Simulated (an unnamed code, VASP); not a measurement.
**Cross-check of Ti9Al44O84 (glassy 29TiO2-71Al2O3 (mol %)) between VASP and the unnamed code**

Wanted: the spread between two codes on one cell, functional and k mesh. The cell is taken from a series of runs on this material, whose earlier steps may have relaxed, scaled, displaced or heated it; both programs get it as it stands.

Main program and level: unnamed code; plane waves, with VASP 6.6.1 beside it; RPBE.

## (1) Starting point

The cell holds 137 atoms: 9 Ti, 44 Al and 84 O. Cell: a = 11.468 Å, b = 11.468 Å, c = 11.468 Å, α = 90.0°, β = 90.0°, γ = 90.0°. As first built, before any earlier steps moved the atoms or strained the cell (in the runner's words): 137 atoms (9 Ti, 44 Al, 84 O) placed at random at 3.12 g/cm^3, melted at 4000 K for 10 ps at fixed volume with the Morse and Coulomb pair potential with partial charges (Pedone, Malavasi, Menziani, Cormack and Segre, J. Phys. Chem. B 110, 11780 (2006)). Quenched from 4000 K to 300 K at 100 K/ps and fixed volume, held 10 ps at zero pressure. The cell carries charge −1.

## (2) the unnamed code: single point, RPBE

The unnamed code runs on its PAW soft_1 files.

With cell and atoms fixed, the geometry can't cause a difference; cores, projectors, grids and the points listed under the comparison can.

input.yaml reads:

```yaml
crystal:
  lattice:
    - [11.46846, 0.0, 0.0]
    - [0.0, 11.46846, 0.0]
    - [0.0, 0.0, 11.46846]
  atoms:
    - { symbol: Ti, position: [0.40629, 0.88992, 0.32542] }
    - { symbol: Ti, position: [0.17863, 0.73813, 0.57622] }
    - { symbol: Ti, position: [0.13319, 0.51454, 0.15672] }
    - { symbol: Ti, position: [0.7359, 0.09277, 0.94511] }
    - { symbol: Ti, position: [0.78829, 0.28795, 0.18376] }
    - { symbol: Ti, position: [0.05069, 0.15372, 0.1073] }
    - { symbol: Ti, position: [0.40389, 0.60968, 0.42446] }
    - { symbol: Ti, position: [0.64259, 0.58274, 0.54734] }
    - { symbol: Ti, position: [0.82235, 0.95955, 0.57681] }
    - { symbol: Al, position: [0.92729, 0.48282, 0.01405] }
    - { symbol: Al, position: [0.24921, 0.30945, 0.24842] }
    - { symbol: Al, position: [0.60429, 0.05433, 0.15295] }
    - { symbol: Al, position: [0.49876, 0.70697, 0.70189] }
    - { symbol: Al, position: [0.21207, 0.06561, 0.85558] }
    - { symbol: Al, position: [0.90674, 0.05745, 0.3221] }
    - { symbol: Al, position: [0.54177, 0.63173, 0.09622] }
    - { symbol: Al, position: [0.52697, 0.24008, 0.30416] }
    - { symbol: Al, position: [0.74827, 0.77453, 0.73158] }
    - { symbol: Al, position: [0.36755, 0.84062, 0.84497] }
    - { symbol: Al, position: [0.15379, 0.94401, 0.24136] }
    - { symbol: Al, position: [0.29858, 0.358, 0.49383] }
    - { symbol: Al, position: [0.19227, 0.42194, 0.93285] }
    - { symbol: Al, position: [0.61578, 0.85072, 0.9847] }
    - { symbol: Al, position: [0.76991, 0.73522, 0.18519] }
    - { symbol: Al, position: [0.9135, 0.92821, 0.09179] }
    - { symbol: Al, position: [0.08191, 0.12373, 0.66689] }
    - { symbol: Al, position: [0.87511, 0.55082, 0.28333] }
    - { symbol: Al, position: [0.661, 0.12709, 0.44119] }
    - { symbol: Al, position: [0.68321, 0.56289, 0.86679] }
    - { symbol: Al, position: [0.5278, 0.37747, 0.88768] }
[... 101 atom lines left out ...]
    - { symbol: O, position: [0.45032, 0.05504, 0.63068] }
    - { symbol: O, position: [0.49454, 0.9352, 0.19946] }
    - { symbol: O, position: [0.80115, 0.4103, 0.30528] }
    - { symbol: O, position: [0.55586, 0.24452, 0.45501] }
    - { symbol: O, position: [0.60561, 0.44532, 0.60543] }
    - { symbol: O, position: [0.07597, 0.41629, 0.03142] }
total_charge: -1
kpoints:
  mp_grid: { grid: [1, 1, 1] }
hamiltonian:
  xc: rpbe
  pseudopotentials: { kind: paw, paw: { folder: soft_1 } }
scf:
  occupations: { method: fermi_dirac, width: 0.01 }
  lower_state_search: "off"
output:
  forces: true
  stress: true
  populations: true
  dos:
    method: { smearing: { sigma: 0.08 } }
    de: 0.1
    projected: { site_lists: { Al: [Al], O: [O], Ti: [Ti] } }
  eigenvalues: true
  write_density: true
  write_potential: true
  volumetric_format: npy
magnetization:
  spin_polarized: true
  initial_magnetization: 1
```

The run is started by

```
dft run input.yaml --threads 4 --pin off --max-ram 8192MiB --backend cpu --events-out ev --progress --plain --runs-dir out
```

Numbers of over 12 decimals in the logs are rounded to 6 here.

The log of the run:

```text
Engine: dft, x86_64-unknown-linux-gnu
Pseudopotentials: kind: paw
Pseudopotential: Ti, paw, valence charge 12, recommended cutoff 420 eV (normal), soft_1/Ti.paw
Pseudopotential: Al, paw, valence charge 3, recommended cutoff 420 eV (normal), soft_1/Al.paw
Pseudopotential: O, paw, valence charge 6, recommended cutoff 420 eV (normal), soft_1/O.paw
Functional definition: RPBE
  parameter kappa = 0.804
  parameter beta = 0.066725
  exchange = rpbe_x(kappa = kappa, mu = beta*pi^2/3)
  correlation = pbe_c(beta = beta)
Crystal: 137 atoms, lattice volume = 1508.396 Å³
Basis set: ecut = 420 eV, 29423 PW (Γ), exchange–correlation on 160×160×160 points (8 copies of the dense FFT grid, shifted against one another)
Bands: 510, of which v1, the nominal top of the filled ones, is band 373 counted from 1 (372 counted from 0)
Symmetry: 1 space group operations
Space group: P1 (ITA 1), of the structure as read, at distance tolerance 1.1e-4 Å
Magnetic group: BNS 1.1 (UNI 1), of the structure as read, at distance tolerance 1.1e-4 Å
k-points: 1
Non-local potential: Ti, projectors of the file, l = 0: 3, l = 1: 2, l = 2: 3, l = 3: 1
Non-local potential: Al, projectors of the file, l = 0: 2, l = 1: 2, l = 2: 1
Non-local potential: O, projectors of the file, l = 0: 2, l = 1: 2, l = 2: 1
PAW form: soft (Blöchl's): semilocal exchange-correlation on the pseudo side does not see the compensation charge
PAW frozen core: Ti, regenerated for the run's functional, and the local potential with it (the file was generated under x = pbe(κ = 0.804, μ = 0.219515), c = pbe(β = 0.066725))
PAW frozen core: Al, regenerated for the run's functional, and the local potential with it (the file was generated under x = pbe(κ = 0.804, μ = 0.219515), c = pbe(β = 0.066725))
PAW frozen core: O, regenerated for the run's functional, and the local potential with it (the file was generated under x = pbe(κ = 0.804, μ = 0.219515), c = pbe(β = 0.066725))
PAW one-centre angular grid: Ti, 590 points (default); XC on 64 Gauss nodes
PAW one-centre angular grid: Al, 110 points (default); XC on 64 Gauss nodes
PAW one-centre angular grid: O, 110 points (default); XC on 64 Gauss nodes
Initial density: superposition of atomic densities (chi_scale 0.1, normalization cell, long waves kept (reshape's long-wave potential 0.68 eV rms))
Starting moments: Σ|m| = 1 μB on 137 of 137 sites
Initial wavefunctions: pseudopotential atomic-orbital guess
Functional: x = rpbe, c = pbe(β = 0.066725)
SCF iter   1: F=—  HF=-94358.250456 eV  |F-HF|=—  |Δ(HF+E_count)|=         —  Δρ=5.83e-2 (↑5.83e-2 ↓5.64e-2)  dr2=2.72e2  dr2_m=4.82e-1  M=1.000 μB ∫|m|=1.049 μB  β_m=1.00  ethr=3.10e-3  ⟨swp⟩=6.0  Hψ=3786  notcnv=0  defer=206
preconditioner: auto → Resta (q_TF=auto, 2.426 Å⁻¹)  ε∞=4.1  [insulator: Δε(μ)=0.133 eV  Ē_g=14.057 eV  σ=0.010 eV  W_gap=1.00  n_scr=364 (ndim 8)  ℏωp=24.8 eV  f_vac=0.006  D(μ)=0.25/eV (n_scr^D=0)  ε∞_Penn≈4.1]
spin=Collinear: Resta preconditioning applied to the charge; magnetization (m = ρ↑ − ρ↓) channel mixes plain (no charge-response kernel on spin).
SCF iter   2: F=—  HF=-94312.552929 eV  |F-HF|=—  |Δ(HF+E_count)|=         —  Δρ=3.30e-2 (↑3.30e-2 ↓3.21e-2)  dr2=8.35e1  dr2_m=3.28e-1  M=0.087 μB ∫|m|=0.253 μB  β_m=0.30  ethr=3.10e-3  ⟨swp⟩=2.0  Hψ=1926  notcnv=0  defer=260
Mixer restart at iter 2: flushing history
preconditioner: auto → Kerker (q_TF=auto, 2.426 Å⁻¹)  [metal: Δε(μ)=0.004 eV  Ē_g=14.130 eV  σ=0.010 eV  W_gap=0.09  n_scr=364 (ndim 8)  ℏωp=24.8 eV  f_vac=0.008  D(μ)=49.62/eV (n_scr^D=364)]
spin=Collinear: Kerker preconditioning applied to the charge; magnetization (m = ρ↑ − ρ↓) channel mixes plain (no charge-response kernel on spin).
SCF iter   3: F=—  HF=-94302.116362 eV  |F-HF|=—  |Δ(HF+E_count)|=    1.04e1  Δρ=2.27e-2 (↑2.27e-2 ↓2.25e-2)  dr2=4.64e1  dr2_m=1.61e-1  M=0.024 μB ∫|m|=0.178 μB  β_m=0.30  ethr=3.10e-3  ⟨swp⟩=2.0  Hψ=1863  notcnv=0  defer=263
SCF iter   4: F=—  HF=-94297.988298 eV  |F-HF|=—  |Δ(HF+E_count)|=    4.13e0  Δρ=1.96e-2 (↑1.96e-2 ↓1.59e-2)  dr2=2.73e1  dr2_m=4.48e-1  M=0.750 μB ∫|m|=0.871 μB  β_m=0.30  ethr=3.10e-3  ⟨swp⟩=3.5  Hψ=2640  notcnv=0  defer=261
SCF iter   5: F=—  HF=-94295.202251 eV  |F-HF|=—  |Δ(HF+E_count)|=    2.79e0  Δρ=1.59e-2 (↑1.59e-2 ↓1.06e-2)  dr2=1.62e1  dr2_m=2.85e-1  M=1.000 μB ∫|m|=1.125 μB  β_m=0.30  ethr=3.10e-3  ⟨swp⟩=4.0  Hψ=1941  notcnv=0  defer=264
SCF iter   6: F=—  HF=-94294.936458 eV  |F-HF|=—  |Δ(HF+E_count)|=   2.66e-1  Δρ=1.40e-2 (↑1.40e-2 ↓7.43e-3)  dr2=8.80e0  dr2_m=5.96e-1  M=1.000 μB ∫|m|=1.137 μB  β_m=0.30  ethr=2.18e-3  ⟨swp⟩=2.5  Hψ=1904  notcnv=0  defer=265
SCF iter   7: F=—  HF=-94294.769284 eV  |F-HF|=—  |Δ(HF+E_count)|=   1.67e-1  Δρ=9.83e-3 (↑9.83e-3 ↓3.87e-3)  dr2=4.63e0  dr2_m=3.12e-1  M=0.997 μB ∫|m|=1.132 μB  β_m=0.30  ethr=1.18e-3  ⟨swp⟩=4.0  Hψ=1958  notcnv=0  defer=259
[...]
--- Löwdin populations: 137 sites ---
  site symbol       q [e]    m [muB]
     0     Ti     10.5554     0.0019
     1     Ti     10.5609     0.0037
     2     Ti     10.4935     0.0018
     3     Ti     10.5395     0.3306
     4     Ti     10.5626     0.0329
     5     Ti     10.5449     0.0049
     6     Ti     10.5402     0.0064
     7     Ti     10.5651     0.0020
     8     Ti     10.5778     0.6212
     9     Al      1.7290     0.0001
    10     Al      1.7022     0.0001
    11     Al      1.7024     0.0030
    12     Al      1.6710     0.0001
    13     Al      1.6308     0.0004
    14     Al      1.7173     0.0010
    15     Al      1.6203     0.0000
    16     Al      1.6066     0.0002
    17     Al      1.7140     0.0010
    18     Al      1.6502     0.0001
    19     Al      1.7144     0.0001
    20     Al      1.6493     0.0001
    21     Al      1.6887     0.0001
    22     Al      1.6381     0.0004
    23     Al      1.5813     0.0001
[...]
129      O      6.8372     0.0000
   130      O      6.8319     0.0000
   131      O      6.8402    -0.0002
   132      O      6.7093    -0.0001
   133      O      6.7907    -0.0002
   134      O      6.8573    -0.0001
   135      O      6.6960     0.0000
   136      O      6.7733    -0.0001
  spilling = 0.006984 (of n_electrons = 745.000000)
```

The job ended after 2.4 min (4 threads of AMD EPYC 9R14 (Zen 4), shared host; peak memory 4 GiB).

The column dr2 measures how far the density is from self-consistency, as an energy; F and HF (Harris–Foulkes) agree once it is small.

## (3) VASP: single point, RPBE

The same cell, functional, mesh and smearing now go to VASP, with its own data sets.

Lines of VASP's logs that name or quote its potential files are left out.

INCAR reads:

```
SYSTEM = Ti9Al44O84
PREC = Accurate
ENCUT = 600
EDIFF = 1E-06
NELM = 200
ISMEAR = -1
SIGMA = 0.01
LREAL = Auto
ALGO = Normal
GGA = RP
NELECT = 745
NBANDS = 468
ISPIN = 2
MAGMOM = 0 0 0 0.22 0.02 0 0 0 0.4 0 0 0 0 0 0 0 0 0 0 0 0 0 0 0 0 0 -0 0 0 0 -0 0 0 -0 -0 0 0 0 0 -0 0 0 -0 0 0 0 0 0 -0 -0 0 0 0 -0 -0 -0 0 0 0 -0 -0 -0 -0 -0 -0.01 -0 -0 -0 -0 0 -0 0 0 0 0 -0 0 -0 0 -0 -0 -0 0 -0 -0 -0 0 -0 -0 -0 -0 0 0 -0 -0 -0 0 -0 -0 0 0 -0 -0 0 -0 0 0 0 0 -0 -0 -0.01 -0 -0 -0 -0 -0 -0 0 0 -0 0 -0 -0.01 0 -0 0 0 -0 0 0 -0 -0 -0 -0 -0 -0
LASPH = .TRUE.
LMAXMIX = 4
LORBIT = 11
LWAVE = .FALSE.
LCHARG = .FALSE.
ISIF = 2
GGA_COMPAT = .FALSE.
```

POSCAR reads:

```
Ti9Al44O84
1.0
   11.4684600000      0.0000000000      0.0000000000
    0.0000000000     11.4684600000      0.0000000000
    0.0000000000      0.0000000000     11.4684600000
Ti Al O
9 44 84
Direct
    0.4062900000      0.8899200000      0.3254200000
    0.1786300000      0.7381300000      0.5762200000
    0.1331900000      0.5145400000      0.1567200000
    0.7359000000      0.0927700000      0.9451100000
    0.7882900000      0.2879500000      0.1837600000
    0.0506900000      0.1537200000      0.1073000000
    0.4038900000      0.6096800000      0.4244600000
    0.6425900000      0.5827400000      0.5473400000
    0.8223500000      0.9595500000      0.5768100000
    0.9272900000      0.4828200000      0.0140500000
    0.2492100000      0.3094500000      0.2484200000
    0.6042900000      0.0543300000      0.1529500000
    0.4987600000      0.7069700000      0.7018900000
    0.2120700000      0.0656100000      0.8555800000
    0.9067400000      0.0574500000      0.3221000000
    0.5417700000      0.6317300000      0.0962200000
    0.5269700000      0.2400800000      0.3041600000
    0.7482700000      0.7745300000      0.7315800000
    0.3675500000      0.8406200000      0.8449700000
    0.1537900000      0.9440100000      0.2413600000
    0.2985800000      0.3580000000      0.4938300000
    0.1922700000      0.4219400000      0.9328500000
    0.6157800000      0.8507200000      0.9847000000
    0.7699100000      0.7352200000      0.1851900000
    0.9135000000      0.9282100000      0.0917900000
    0.0819100000      0.1237300000      0.6668900000
    0.8751100000      0.5508200000      0.2833300000
    0.6610000000      0.1270900000      0.4411900000
    0.6832100000      0.5628900000      0.8667900000
    0.5278000000      0.3774700000      0.8876800000
[... 101 atom lines left out ...]
    0.4503200000      0.0550400000      0.6306800000
    0.4945400000      0.9352000000      0.1994600000
    0.8011500000      0.4103000000      0.3052800000
    0.5558600000      0.2445200000      0.4550100000
    0.6056100000      0.4453200000      0.6054300000
    0.0759700000      0.4162900000      0.0314200000
```

KPOINTS reads:

```
Automatic mesh
0
Gamma
1 1 1
0 0 0
```

Potentials, in the order of the species: Ti_sv, Al and O (PBE family, release 64).

The run is started by

```
export OMP_NUM_THREADS=3
mpirun -np 1 vasp_gam
```

The log of the run:

```text
[banner, memory and clock lines left out]
running    1 mpi-ranks, on    1 nodes
[...]
Offloading initialized ...    1 GPUs detected
[...]
|                                                                             |
|               ----> ADVICE to this user running VASP <----                  |
|                                                                             |
|     You enforced a specific xc type in the INCAR file but a different       |
|     [... a line on the potential file left out ...]
|     I HOPE YOU KNOW WHAT YOU ARE DOING!                                     |
|                                                                             |

 LDA part: xc-table for (Slater+PW92), standard interpolation
 POSCAR, INCAR and KPOINTS ok, starting setup
[...]
entering main loop
       N       E                     dE             d eps       ncg     rms          rms(c)
DAV:   1     0.991067256829E+04    0.99107E+04   -0.46034E+05  1880   0.188E+03
DAV:   2     0.332444261026E+03   -0.95782E+04   -0.89376E+04  2152   0.483E+02
DAV:   3    -0.108216247535E+04   -0.14146E+04   -0.13890E+04  2120   0.196E+02
DAV:   4    -0.117338867378E+04   -0.91226E+02   -0.90780E+02  2616   0.508E+01
DAV:   5    -0.118003455265E+04   -0.66459E+01   -0.66422E+01  2936   0.105E+01BRMIX: very serious problems
 the old and the new charge density differ
 old charge density:   744.00000 new  745.00000
    0.968E+01
DAV:   6    -0.981362886928E+03    0.19867E+03   -0.85565E+02  2768   0.637E+01    0.361E+01
DAV:   7    -0.988967382821E+03   -0.76045E+01   -0.17966E+02  2720   0.294E+01    0.293E+01
DAV:   8    -0.985665426045E+03    0.33020E+01   -0.20264E+01  2752   0.966E+00    0.174E+01
DAV:   9    -0.987065090861E+03   -0.13997E+01   -0.99943E+00  2776   0.822E+00    0.152E+01
[...]
DAV:  25    -0.986194522203E+03   -0.11635E-04   -0.11799E-05  1920   0.109E-02    0.720E-02
DAV:  26    -0.986194520111E+03    0.20917E-05   -0.12219E-06  1336   0.289E-03    0.411E-02
DAV:  27    -0.986194520353E+03   -0.24161E-06   -0.74492E-07  1192   0.219E-03
   1 F= -.98619452E+03 E0= -.98618797E+03  d E =-.131033E-01  mag=     0.2726
```

OUTCAR, selected parts (step 3):

```text
  Total       94.6699389    118.3679893    108.9748084      6.2988828      5.3915386     -6.2684193
  in kB      100.5558558    125.7272859    115.7501024      6.6905034      5.7267469     -6.6581459
  external PRESSURE =     114.0110814 kB  Pullay stress =       0.0000000 kB

 magnetization (x)
# of ion       s       p       d       tot
------------------------------------------
    1        0.000   0.000   0.000   0.000
    2        0.000   0.000   0.002   0.003
    3        0.000  -0.000  -0.000  -0.000
    4       -0.003  -0.003  -0.294  -0.299
    5       -0.000  -0.000  -0.029  -0.029
    6       -0.000  -0.000  -0.003  -0.003
    7        0.000   0.000   0.002   0.002
    8        0.000   0.000   0.001   0.001
    9        0.007   0.004   0.542   0.553
   10        0.000   0.000   0.000   0.000
   11        0.000  -0.000   0.000   0.000
   12       -0.001  -0.000   0.000  -0.001
   13        0.000   0.000   0.000   0.000
[...]
--------------------------------------------------
tot          0.007   0.005   0.223   0.234

[... 3 further parts left out ...]
[key lines of the parts left out:]
E-fermi :   7.0302
```

The magnetic state follows from one typed start and may not be the lowest.

## (4) Side by side

Known differences besides the potentials themselves: VASP starts from the moments at which the unnamed code ended; the cutoff is 420 eV in the unnamed code and 600 eV in VASP (PREC = Accurate, projectors in real space); the unnamed code makes its cores anew for this functional, VASP keeps those of its PBE data sets; site moments are counted in spheres of each program's own size. Total energies have different zeros and are not compared.

Both answers:

| quantity | unnamed code | VASP | difference |
| --- | --- | --- | --- |
| total moment (μB) | 1.00 | 0.27 | +0.73 |
| moment on Ti9 (μB) | 0.40 | 0.55 | -0.15 |
| moment on Ti4 (μB) | 0.22 | -0.30 | +0.52 |

Forces on 7 of the 137 atoms, those with the largest forces and the largest differences (eV/Å; atoms numbered as in POSCAR):

| atom | unnamed code x, y, z | VASP x, y, z |
| --- | --- | --- |
| Ti5 | 0.016, 0.009, 0.034 | -0.032, -0.052, 0.109 |
| O58 | -0.001, 0.002, -0.004 | 0.056, 0.015, 0.096 |
| O76 | -0.004, 0.006, 0.014 | 0.047, 0.093, 0.027 |
| O84 | 0.006, 0.000, -0.010 | 0.068, 0.088, -0.109 |
| O90 | -0.013, -0.022, -0.004 | -0.036, -0.100, 0.009 |
| O114 | 0.023, -0.006, -0.003 | 0.118, -0.006, -0.006 |
| O116 | -0.001, -0.006, 0.005 | 0.055, 0.104, -0.018 |

The forces differ by 26 meV/Å r.m.s., where the r.m.s. force is 0.010 eV/Å in the unnamed code and 0.029 eV/Å in VASP: the atoms lie near their places of rest in the unnamed code, so a percentage would say little (all taken over all components). VASP's last cycles still show a density residual of 4e-03, so its state may not be settled. The cell carries a charge of -1 e against a uniform background, so its pressure also hangs on how the neutralising background is counted, and in a defect's cell a gap may be the spacing between its levels. The two runs ended with unlike total or site moments, perhaps in different magnetic states; the other differences may follow from that, so they don't measure the programs' precision.

## (5) Outcome

```json
{
  "difference in total moment (single point, RPBE)": "0.73 μB",
  "r.m.s. force difference (single point, RPBE)": "26 meV/Å"
}
```

**Reading.** The r.m.s. force difference is 26 meV/Å (single point, RPBE), beyond the 12 meV/Å picked in this series as the mark of a large difference. The runs of the single point, RPBE pair ended with unlike moments, so it says little about numerical agreement. By the marks of this series, far apart in the single point, RPBE pair: the r.m.s. force difference, 26 meV/Å. What causes the difference of the single point, RPBE pair stays open here. How closely two codes agree says nothing of how well the functional describes the real material.

[Lines on the potential files, build, host, timing and source positions are cut from VASP's logs without a mark.]

[Logs are printed without paths, hosts, clocks, repeated set-up lines and the standing remarks that a program may print on its own settings, such as how far it seeks lower states.]

[Hosts, paths, dates, database ids (printed as entryN), source tags and the programs' standing remarks are cut or masked in the printed files.]

[VASP runs that did not converge can be left out without a line of their own.]
